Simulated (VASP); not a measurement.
# BePd (Pm-3m) in VASP: further runs

Runs on BePd. Level: PBEsol. Tasks: relaxation of cell and atoms.

All numbers are computed with VASP 6.6.1; they aren't measurements. Logs are shortened: lines on timing, memory, paths and dates and some standing lists are left out, and cuts for length are marked.

## 1. The cell of the first run

Symmetry: Pm-3m, No. 221, cubic system. Conventional cell: a = 2.798 Å, b = 2.798 Å, c = 2.798 Å, α = 90.00°, β = 90.00°, γ = 90.00°. Within 3.2 Å of Be (site symmetry m-3m) lie 8 Pd at 2.42 Å and 6 Be at 2.80 Å. Within 3.2 Å of Pd (site symmetry m-3m) lie 8 Be at 2.42 Å and 6 Pd at 2.80 Å.

## 2. Relaxation of cell and atoms, PBEsol, target pressure 7 GPa, at which the enthalpy is minimised

Contents of INCAR:

```
SYSTEM = BePd
  PREC = Accurate
  ENCUT = 600
  EDIFF = 1E-6
  ISMEAR = -1
  SIGMA = 0.05
  LREAL = .False.
  LASPH = .True.
  NELM = 80
  ALGO = Normal
  ISIF = 3
  LWAVE = .False.
  LCHARG = .False.
  GGA = PS
  IBRION = 2
  NSW = 100
  EDIFFG = -0.002
  PSTRESS = 70.0
```

Contents of KPOINTS:

```
Automatic mesh
0
Gamma
  16 16 16
  0 0 0
```

Contents of POSCAR:

```
BePd
1.0
    2.7978715238      0.0000000000      0.0000000000
    0.0000000000      2.7978715238      0.0000000000
    0.0000000000      0.0000000000      2.7978715238
Be Pd
1 1
Direct
    0.0000000000      0.0000000000      0.0000000000
    0.5000000000      0.5000000000      0.5000000000
```

Potentials or basis: VASP PAW PBE potentials, release 64 (Be, Pd).

Run with:

```bash
cat potpaw_PBE.64/Be/POTCAR potpaw_PBE.64/Pd/POTCAR > POTCAR
mpirun -np 1 vasp_std > vasp.out
```

OUTCAR:

```text
SYSTEM = BePd
   PREC = Accurate
   ENCUT = 600
   EDIFF = 1E-6
   ISMEAR = -1
   LREAL = .False.
   LASPH = .True.
   NELM = 80
   ISIF = 3
   GGA = PS
   IBRION = 2
   NSW = 100
   EDIFFG = -0.002
   PSTRESS = 70.0

 ion  position               nearest neighbor table
   1  0.000  0.000  0.000-   2 2.42   2 2.42   2 2.42   2 2.42   2 2.42   2 2.42   2 2.42   2 2.42

   2  0.500  0.500  0.500-   1 2.42   1 2.42   1 2.42   1 2.42   1 2.42   1 2.42   1 2.42   1 2.42

  LATTYP: Found a simple cubic cell.
 ALAT       =     2.7978715238

  Lattice vectors:

 A1 = (   2.7978715238,   0.0000000000,   0.0000000000)
 A2 = (   0.0000000000,   2.7978715238,   0.0000000000)
 A3 = (   0.0000000000,   0.0000000000,   2.7978715238)

Analysis of symmetry for initial positions (statically):
=====================================================================
 Subroutine PRICEL returns:
 Original cell was already a primitive cell.

 Routine SETGRP: Setting up the symmetry group for a
 simple cubic supercell.

 Subroutine GETGRP returns: Found 48 space group operations
 (whereof 48 operations were pure point group operations)
 out of a pool of 48 trial point group operations.

The static configuration has the point symmetry O_h .

Analysis of symmetry for dynamics (positions and initial velocities):
=====================================================================
 Subroutine PRICEL returns:
 Original cell was already a primitive cell.

 Routine SETGRP: Setting up the symmetry group for a
 simple cubic supercell.

 Subroutine GETGRP returns: Found 48 space group operations
 (whereof 48 operations were pure point group operations)
 out of a pool of 48 trial point group operations.

The dynamic configuration has the point symmetry O_h .

 Subroutine INISYM returns: Found 48 space group operations
 (whereof 48 operations are pure point group operations),
 and found     1 'primitive' translations

----------------------------------------------------------------------------------------

                                     Primitive cell

  volume of cell :      21.9020

  direct lattice vectors                    reciprocal lattice vectors
     2.797871524  0.000000000  0.000000000     0.357414553  0.000000000  0.000000000
     0.000000000  2.797871524  0.000000000     0.000000000  0.357414553  0.000000000
     0.000000000  0.000000000  2.797871524     0.000000000  0.000000000  0.357414553

  length of vectors
     2.797871524  2.797871524  2.797871524     0.357414553  0.357414553  0.357414553

  position of ions in fractional coordinates (direct lattice)
     0.000000000  0.000000000  0.000000000
     0.500000000  0.500000000  0.500000000

  ion indices of the primitive-cell ions
   primitive index   ion index
                 1           1
                 2           2

----------------------------------------------------------------------------------------

 KPOINTS: Automatic mesh

Automatic generation of k-mesh.
 Grid dimensions read from file:
 generate k-points for:   16   16   16

 Generating k-lattice:

  Cartesian coordinates                     Fractional coordinates (reciprocal lattice)
     0.022338410  0.000000000  0.000000000     0.062500000  0.000000000  0.000000000
     0.000000000  0.022338410  0.000000000     0.000000000  0.062500000  0.000000000
     0.000000000  0.000000000  0.022338410     0.000000000  0.000000000  0.062500000

  Length of vectors
     0.022338410  0.022338410  0.022338410

  Shift w.r.t. Gamma in fractional coordinates (k-lattice)
     0.000000000  0.000000000  0.000000000

 Subroutine IBZKPT returns following result:
 ===========================================

 Found    165 irreducible k-points:

 Following reciprocal coordinates:
            Coordinates               Weight
  0.000000  0.000000  0.000000      1.000000
  0.062500  0.000000  0.000000      6.000000
  0.125000  0.000000  0.000000      6.000000
  0.187500  0.000000  0.000000      6.000000
  0.250000  0.000000  0.000000      6.000000
  0.312500  0.000000  0.000000      6.000000
[... 16 lines left out ...]
  0.437500  0.125000  0.000000     24.000000
  0.500000  0.125000  0.000000     12.000000
 [... further k-points ...]
   k-points           NKPTS =    165   k-points in BZ     NKDIM =    165   number of bands    NBANDS=     10
   number of dos      NEDOS =    301   number of ions     NIONS =      2
   total plane-waves  NPLWV =  13824
   dimension x,y,z NGX =    24 NGY =   24 NGZ =   24
   dimension x,y,z NGXF=    48 NGYF=   48 NGZF=   48
   ions per type =               1   1
   NGX,Y,Z   is equivalent  to a cutoff of  14.26, 14.26, 14.26 a.u.
   NGXF,Y,Z  is equivalent  to a cutoff of  28.52, 28.52, 28.52 a.u.
 SYSTEM =  BePd
   PREC   = accura    normal or accurate (medium, high low for compatibility)
   ISTART =      0    job   : 0-new  1-cont  2-samecut
   ICHARG =      2    charge: 1-file 2-atom 10-const
   ISPIN  =      1    spin polarized calculation?
   LNONCOLLINEAR =      F non collinear calculations
   LSORBIT =      F    spin-orbit coupling
   LASPH  =      T    aspherical Exc in radial PAW
   ENCUT  =  600.0 eV  44.10 Ry    6.64 a.u.   5.59  5.59  5.59*2*pi/ulx,y,z
   NELM   =     80;   NELMIN=  2; NELMDL= -5     # of ELM steps
   EDIFF  = 0.1E-05   stopping-criterion for ELM
   LREAL  =      F    real-space projection
   EDIFFG = -.2E-02   stopping-criterion for IOM
   NSW    =    100    number of steps for IOM
   IBRION =      2    ionic relax: 0-MD 1-quasi-New 2-CG
   NFREE  =      1    steps in history (QN), initial steepest desc. (CG)
   ISIF   =      3    stress and relaxation
   ISYM   =      2    0-nonsym 1-usesym 2-fastsym
   POTIM  = 0.5000    time-step for ionic-motion
   TEBEG  =    0.0;   TEEND  =   0.0 temperature during run
   PSTRESS=   70.0 pullay stress
   NELECT =      12.0000    total number of electrons
   NUPDOWN=      -1.0000    fix difference up-down
   EMIN   =  10.00;   EMAX   =-10.00  energy-range for DOS
   EFERMI =   0.00;   METHOD = LEGACY
   ISMEAR =    -1;   SIGMA  =   0.05  broadening in eV -4-tet -1-fermi 0-gaus
   EFERMI_NEDOS =   21; number of points for ismear=-14 and -15
   IALGO  =     38    algorithm
   IMIX   =      4    mixing-type and parameters
     AMIX     =   0.40;   BMIX     =  1.00
     AMIX_MAG =   1.60;   BMIX_MAG =  1.00
  volume/ion in A,a.u.               =      10.95        73.90
  Fermi-wavevector in a.u.,A,eV,Ry     =   1.339597  2.531471 24.415926  1.794520
  Thomas-Fermi vector in A             =   2.467976
   LORBIT       =      0    0 simple, 1 ext, 2 COOP (PROOUT), +10 PAW based schemes
   GGA     = PS    functional components
   LHFCALC =     F    Hartree Fock is set to
   AEXX    =    0.0000 exact exchange contribution
   IVDW    =     0    specifies the selected vdW correction
   LEPSILON=     F    determine dielectric tensor
   LRPA    =     F    only Hartree local field effects (RPA)
 conjugate gradient relaxation of ions
 non-spin polarized calculation
  energy-cutoff  :      600.00
  volume of cell :       21.90
 maximum number of plane-waves:       743
 NGX is ok and might be reduce to    24
   NGX = 11   NGY = 11   NGZ = 11

--------------------------------------- Ionic step        1  -------------------------------------------

 number of electron      12.0000005 magnetization

 Free energy of the ion-electron system (eV)
  ---------------------------------------------------
  ext. energy  EPLUGINS =         0.00000000
  ---------------------------------------------------
  free energy    TOTEN  =       -11.21333891 eV

  energy without entropy =      -11.20644174  energy(sigma->0) =      -11.20989033

------------------------ aborting loop because EDIFF is reached ----------------------------------------

  FORCE on cell =-STRESS in cart. coord.  units (eV):
  Direction    XX          YY          ZZ          XY          YZ          ZX
  --------------------------------------------------------------------------------------
  -------------------------------------------------------------------------------------
  Total        0.0094063      0.0094063      0.0094063     -0.0000000     -0.0000000      0.0000000
  in kB        0.6880903      0.6880903      0.6880903     -0.0000000     -0.0000000      0.0000000
  external PRESSURE =     -69.3119097 kB  Pullay stress =      70.0000000 kB

 VOLUME and BASIS-vectors are now :
 -----------------------------------------------------------------------------
  energy-cutoff  :      600.00
  volume of cell :       21.90
      direct lattice vectors                 reciprocal lattice vectors
     2.797871524  0.000000000  0.000000000     0.357414553  0.000000000  0.000000000
     0.000000000  2.797871524  0.000000000     0.000000000  0.357414553  0.000000000
     0.000000000  0.000000000  2.797871524     0.000000000  0.000000000  0.357414553
[... 160 lines left out ...]
  FREE ENERGIE OF THE ION-ELECTRON SYSTEM (eV)
  ---------------------------------------------------
  free  energy   TOTEN  =       -11.1982678318 eV

  energy  without entropy=      -11.1917516981  energy(sigma->0) =      -11.19500976

  enthalpy is  TOTEN    =       -10.2725196743 eV   P V=        0.9257481575

--------------------------------------- Ionic step        6  -------------------------------------------

 number of electron      12.0000002 magnetization

 Free energy of the ion-electron system (eV)
  ---------------------------------------------------
  ext. energy  EPLUGINS =         0.00000000
  ---------------------------------------------------
  free energy    TOTEN  =       -11.19794747 eV

  energy without entropy =      -11.19143620  energy(sigma->0) =      -11.19469183

 E-fermi :  10.5599     XC(G=0): -12.7647

 val. band max:       10.5556925681   @ k =   0.5000   0.1250   0.0625
 cond. band min:      10.5629460988   @ k =   0.5000   0.3125   0.1250
 fundamental gap:      0.0072535306
 Fermi energy:        10.5599242890

 k-point     1 :       0.0000    0.0000    0.0000
  band No.  band energies     occupation
      1       0.4638      2.00000
      2       4.5574      2.00000
      3       4.5574      2.00000
      4       8.1078      2.00000
      5       8.1078      2.00000
      6       8.1078      2.00000
      7      15.9879      0.00000
      8      15.9879      0.00000
      9      15.9879      0.00000
     10      25.1990      0.00000

 k-point     2 :       0.0625    0.0000    0.0000
  band No.  band energies     occupation
      1       0.5421      2.00000
      2       4.5760      2.00000
      3       4.6004      2.00000
      4       8.0244      2.00000
      5       8.0244      2.00000
      6       8.1136      2.00000
      7      15.6901      0.00000
      8      16.1421      0.00000
      9      16.1421      0.00000
     10      25.0488      0.00000
[... 274 lines left out ...]
 k-point    24 :       0.5000    0.1250    0.0000
  band No.  band energies     occupation
      1       3.4723      2.00000
      2       4.9475      2.00000
      3       5.2849      2.00000
      4       6.5035      2.00000
      5       7.1007      2.00000
      6       8.0552      2.00000
      7      10.5439      1.15889
      8      19.4505      0.00000
      9      20.8878      0.00000
     10      22.7661      0.00000

 [... further k-points ...]

------------------------ aborting loop because EDIFF is reached ----------------------------------------

  FORCE on cell =-STRESS in cart. coord.  units (eV):
  Direction    XX          YY          ZZ          XY          YZ          ZX
  --------------------------------------------------------------------------------------
  -------------------------------------------------------------------------------------
  Total        0.9247392      0.9247392      0.9247392      0.0000000     -0.0000000      0.0000000
  in kB       69.9480693     69.9480693     69.9480693      0.0000000     -0.0000000      0.0000000
  external PRESSURE =      -0.0519307 kB  Pullay stress =      70.0000000 kB

 VOLUME and BASIS-vectors are now :
 -----------------------------------------------------------------------------
  energy-cutoff  :      600.00
  volume of cell :       21.18
      direct lattice vectors                 reciprocal lattice vectors
     2.766844220  0.000000000  0.000000000     0.361422588 -0.000000000  0.000000000
     0.000000000  2.766844220  0.000000000    -0.000000000  0.361422588 -0.000000000
    -0.000000000  0.000000000  2.766844220    -0.000000000 -0.000000000  0.361422588

 POSITION                                       TOTAL-FORCE (eV/Angst)
 -----------------------------------------------------------------------------------
      0.00000      0.00000      0.00000         0.000000     -0.000000     -0.000000
      1.38342      1.38342      1.38342        -0.000000      0.000000      0.000000
 -----------------------------------------------------------------------------------
    total drift:                                0.000000     -0.000000     -0.000000

  FREE ENERGIE OF THE ION-ELECTRON SYSTEM (eV)
  ---------------------------------------------------
  free  energy   TOTEN  =       -11.1979474688 eV

  energy  without entropy=      -11.1914361952  energy(sigma->0) =      -11.19469183

  enthalpy is  TOTEN    =       -10.2725217144 eV   P V=        0.9254257545

 reached required accuracy - stopping structural energy minimisation
```

Run time: 40 s. Hardware: 1 thread of Intel Xeon Platinum 8559C (Emerald Rapids), shared host; peak memory 0.19 GiB.

What came out:

```
Free energy                                                : -11.1979 eV
Relaxed volume                                             : 10.59 Å³/atom
Relaxed cell                                               : a = 2.767 Å, b = 2.767 Å, c = 2.767 Å, α = 90.00°, β = 90.00°, γ = 90.00°
Space group after relaxing (to 0.1 Å)                      : Pm-3m (No. 221)
Energy change on relaxing (the run minimises the enthalpy) : +7.7 meV/atom
Ionic steps                                                : 6
Pressure after relaxing                                    : 7.0 GPa
Band gap on the k mesh                                     : zero (bands 6 and 7 overlap by 6.29 eV)
```

The path:
```tsv
step	energy change (eV)	largest force (eV/Å)	pressure (GPa)	volume (Å³)
1	0.0000	0.0000	0.07	21.90
2	0.0676	0.0000	15.67	20.43
3	0.0152	0.0000	6.97	21.19
4	0.0158	0.0000	7.10	21.17
5	0.0151	0.0000	6.93	21.19
6	0.0154	0.0000	6.99	21.18
```

Final structure:
```xyz
2
Lattice="2.7668 0.0000 0.0000 0.0000 2.7668 0.0000 0.0000 0.0000 2.7668" Properties=species:S:1:pos:R:3 pbc="T T T"
Be    0.0000    0.0000    0.0000
Pd    1.3834    1.3834    1.3834
```

Caveat: the cell is relaxed towards a set pressure, so the run minimises the enthalpy, not the energy; the PAW data sets were made with another functional, which shifts forces and pressure a little.

## 3. Relaxation of cell and atoms, PBEsol, target pressure 10 GPa, at which the enthalpy is minimised

Contents of INCAR:

```
ALGO = Normal
EDIFF = 1E-6
EDIFFG = -0.002
ENCUT = 600
GGA = PS
IBRION = 2
ISIF = 3
ISMEAR = -1
LASPH = T
LCHARG = F
LREAL = F
LWAVE = F
NELM = 80
NSW = 100
PREC = Accurate
PSTRESS = 100.0
SIGMA = 0.05
```

Contents of KPOINTS:

```
k-points
0
Gamma
  16 16 16
```

POSCAR is that of step 2.

Potentials or basis: VASP PAW PBE potentials, release 64 (Be, Pd).

Run with:

```bash
cat potpaw_PBE.64/Be/POTCAR potpaw_PBE.64/Pd/POTCAR > POTCAR
mpirun -np 1 vasp_std > vasp.out
```

Run time: 40 s. Hardware: 1 thread of Intel Xeon Platinum 8559C (Emerald Rapids), shared host; peak memory 0.18 GiB.

Results (log left out):

```yaml
Free_energy: -11.1834 eV
Relaxed_volume: 10.45 Å³/atom
Relaxed_cell: a = 2.755 Å, b = 2.755 Å, c = 2.755 Å, α = 90.00°, β = 90.00°, γ = 90.00°
Space_group_after_relaxing_to_0.1_Å: Pm-3m (No. 221)
Energy_change_on_relaxing_the_run_minimises_the_enthalpy: +15.0 meV/atom
Ionic_steps: 6
Pressure_after_relaxing: 10.0 GPa
Band_gap_on_the_k_mesh: zero (bands 6 and 7 overlap by 6.35 eV)
```

Step by step:
| step | energy change (eV) | largest force (eV/Å) | pressure (GPa) | volume (Å³) |
| --- | --- | --- | --- | --- |
| 1 | 0.0000 | 0.0000 | 0.07 | 21.90 |
| 2 | 0.1435 | 0.0000 | 24.17 | 19.82 |
| 3 | 0.0293 | 0.0000 | 9.90 | 20.92 |
| 4 | 0.0305 | 0.0000 | 10.09 | 20.90 |
| 5 | 0.0295 | 0.0000 | 9.93 | 20.91 |
| 6 | 0.0300 | 0.0000 | 10.01 | 20.91 |

Final structure:
```
Be Pd
1.0
     2.75481    0.00000    0.00000
     0.00000    2.75481    0.00000
     0.00000    0.00000    2.75481
Be Pd
1 1
Direct
  0.00000 0.00000 0.00000
  0.50000 0.50000 0.50000
```

Levels at points of the mesh, in eV from the Fermi level:
```csv
k point,band 2,band 3,band 4,band 5,band 6,band 7,band 8,band 9,band 10
"(0.00, 0.00, 0.00)",-6.11,-6.11,-2.49,-2.49,-2.49,5.44,5.44,5.44,14.74
"(0.50, 0.00, 0.00)",-5.58,-4.95,-4.20,-4.20,-2.33,0.02,10.65,10.65,11.40
"(0.50, 0.50, 0.00)",-5.30,-3.62,-3.62,-2.12,-2.12,-1.34,5.84,6.55,8.98
"(0.50, 0.50, 0.50)",-6.96,-6.96,-1.26,-1.26,5.01,5.70,5.70,5.70,7.08
```

Caveat: the cell is relaxed towards a set pressure, so the run minimises the enthalpy, not the energy; the PAW data sets were made with another functional, which shifts forces and pressure a little.
